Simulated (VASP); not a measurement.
# TaCuN2 (R-3m) in VASP: settings compared, part 2 of 2

VASP 6.6.1. The steps go on from the part before.

### 3 Single point, PBEsol+D4

INCAR

```
SYSTEM = TaCuN2
PREC = Accurate
ENCUT = 600
EDIFF = 1E-6
ISMEAR = 0
SIGMA = 0.01
LREAL = .False.
LASPH = .True.
NELM = 120
ALGO = Normal
ISIF = 2
LWAVE = .False.
LCHARG = .True.
GGA = PS
IVDW = 13
LELF = .True.
LVHAR = .True.
NBANDS = 24
GGA_COMPAT = .False.
```

KPOINTS

```
regular mesh
0
Gamma
  6 6 6
  0 0 0
```

POSCAR

```
TaCuN2
1.0
    1.5697417283      0.9062908094      5.7952954659
   -1.5697417283      0.9062908094      5.7952954659
    0.0000000000     -1.8125816188      5.7952954659
Ta Cu N
1 1 2
Direct
    0.5000000000      0.5000000000      0.5000000000
    0.0000000000      0.0000000000      0.0000000000
    0.1061254960      0.1061254960      0.1061254960
    0.8938745040      0.8938745040      0.8938745040
```

Potentials or basis: VASP PAW PBE potentials, release 64 (Ta_pv, Cu, N).

Run with:

```
> cat potpaw_PBE.64/Ta_pv/POTCAR potpaw_PBE.64/Cu/POTCAR potpaw_PBE.64/N/POTCAR > POTCAR
> mpirun -np 1 vasp_std > vasp.out
```

OUTCAR:

```text
SYSTEM = TaCuN2
   PREC = Accurate
   ENCUT = 600
   EDIFF = 1E-6
   ISMEAR = 0
   LREAL = .False.
   LASPH = .True.
   NELM = 120
   ISIF = 2
   GGA = PS
   IVDW = 13

 ion  position               nearest neighbor table
   1  0.500  0.500  0.500-   3 2.10   3 2.10   4 2.10   4 2.10   3 2.10   4 2.10
   2  0.000  0.000  0.000-   3 1.85   4 1.85
   3  0.106  0.106  0.106-   2 1.85   1 2.10   1 2.10   1 2.10
   4  0.894  0.894  0.894-   2 1.85   1 2.10   1 2.10   1 2.10

  LATTYP: Found a trigonal (rhomboedric) cell.
 ALAT       =     6.0721414395
 COS(alpha) =     0.8663396346

  Lattice vectors:

 A1 = (   1.5697417283,   0.9062908094,   5.7952954659)
 A2 = (  -1.5697417283,   0.9062908094,   5.7952954659)
 A3 = (   0.0000000000,  -1.8125816188,   5.7952954659)

Analysis of symmetry for initial positions (statically):
=====================================================================
 Subroutine PRICEL returns:
 Original cell was already a primitive cell.

 Routine SETGRP: Setting up the symmetry group for a
 trigonal (rhombohedral) supercell.

 Subroutine GETGRP returns: Found 12 space group operations
 (whereof 12 operations were pure point group operations)
[... 171 lines left out ...]
 val. band max:        5.0467169858   @ k =   0.5000   0.5000   0.5000
 cond. band min:       5.4785685797   @ k =   0.5000   0.0000   0.0000
 fundamental gap:      0.4318515939
 Fermi energy:         5.1874812518

 k-point     1 :       0.0000    0.0000    0.0000
  band No.  band energies     occupation
      1     -30.3934      2.00000
      2     -30.0699      2.00000
      3     -30.0699      2.00000
      4     -11.2609      2.00000
      5      -8.4459      2.00000
      6      -2.6917      2.00000
[... 637 lines left out ...]
     23      13.4586      0.00000
     24      15.3809      0.00000

 [... further k-points ...]

------------------------ aborting loop because EDIFF is reached ----------------------------------------

  DFT-D4 for vdW energy calculation

  Edisp (eV):   -0.71744

  FORCE on cell =-STRESS in cart. coord.  units (eV):
  Direction    XX          YY          ZZ          XY          YZ          ZX
  --------------------------------------------------------------------------------------
  -------------------------------------------------------------------------------------
  Total      -1.44452    -1.44452    -1.31327     0.00000     0.00000     0.00000
  in kB     -46.78569   -46.78569   -42.53441     0.00000     0.00000     0.00000
  external pressure =      -45.37 kB  Pullay stress =        0.00 kB

 VOLUME and BASIS-vectors are now :
 -----------------------------------------------------------------------------
  energy-cutoff  :      600.00
  volume of cell :       49.47
      direct lattice vectors                 reciprocal lattice vectors
     1.569741728  0.906290809  5.795295466     0.318523736  0.183899765  0.057517919
    -1.569741728  0.906290809  5.795295466    -0.318523736  0.183899765  0.057517919
     0.000000000 -1.812581619  5.795295466     0.000000000 -0.367799530  0.057517919

 POSITION                                       TOTAL-FORCE (eV/Angst)
 -----------------------------------------------------------------------------------
      0.00000      0.00000      8.69294         0.000000     -0.000000     -0.000000
      0.00000      0.00000      0.00000        -0.000000     -0.000000     -0.000000
      0.00000      0.00000      1.84509         0.000000     -0.000000     -0.080557
      0.00000      0.00000     15.54080         0.000000      0.000000      0.080557
 -----------------------------------------------------------------------------------
    total drift:                                0.000000     -0.000000      0.000000

  FREE ENERGIE OF THE ION-ELECTRON SYSTEM (eV)
  ---------------------------------------------------
  free  energy   TOTEN  =       -37.1899260226 eV

  energy  without entropy=      -37.1899260226  energy(sigma->0) =      -37.18992602
```

stdout:

```text
POSCAR found type information on POSCAR TaCuN
 POSCAR found :  3 types and       4 ions
 scaLAPACK will be used
 -----------------------------------------------------------------------------
|                                                                             |
|                                                                             |
|     You enforced a specific xc type in the INCAR file but a different       |
|     I HOPE YOU KNOW WHAT YOU ARE DOING!                                     |
|                                                                             |
 -----------------------------------------------------------------------------

 LDA part: xc-table for (Slater+PW92), standard interpolation
 POSCAR, INCAR and KPOINTS ok, starting setup
 FFT: planning ... GRIDC
 FFT: planning ... GRID_SOFT
 FFT: planning ... GRID
 WAVECAR not read
 entering main loop
```

Run time: 5 min. Hardware: 1 thread of Intel Xeon 8481C, shared host; peak memory 0.37 GiB.

What came out:

| Property | Result |
| --- | --- |
| Free energy | -37.1899 eV |
| Pressure | -4.5 GPa |
| Largest force | 0.081 eV/Å |
| Band gap on the k mesh | 0.43 eV (least direct gap 0.82 eV) |
| Dispersion energy per atom | -0.179 eV |

Forces in eV/Å, atoms in the order of the input:
```
Ta   0.000  0.000  0.000
Cu   0.000  0.000  0.000
N    0.000  0.000 -0.081
N    0.000  0.000  0.081
```

Stress tensor (GPa, compression positive):
```
-4.68  0.00  0.00
 0.00 -4.68  0.00
 0.00  0.00 -4.25
```

Levels at points of the mesh, in eV from the valence-band top:
| k point | band 13 | band 14 | band 15 | band 16 | band 17 | band 18 | band 19 | band 20 |
| --- | --- | --- | --- | --- | --- | --- | --- | --- |
| (0.00, 0.00, 0.00) | -1.83 | -1.83 | -1.02 | -1.02 | 1.20 | 1.20 | 1.52 | 4.25 |
| (0.50, 0.00, 0.00) | -1.51 | -1.05 | -0.64 | -0.39 | 0.43 | 3.10 | 3.37 | 3.80 |
| (0.50, 0.50, 0.00) | -2.05 | -1.63 | -1.51 | -0.94 | 1.20 | 3.24 | 3.26 | 3.37 |
| (0.50, 0.50, 0.50) | -1.99 | -1.99 | 0.00 | 0.00 | 1.13 | 1.13 | 2.90 | 4.61 |

Caveat: the cell stands under tension; the PAW data sets were made with another functional, which shifts forces and pressure a little; spin-orbit coupling is left out, which moves the levels of the heavy elements. A k mesh can miss the band edges.
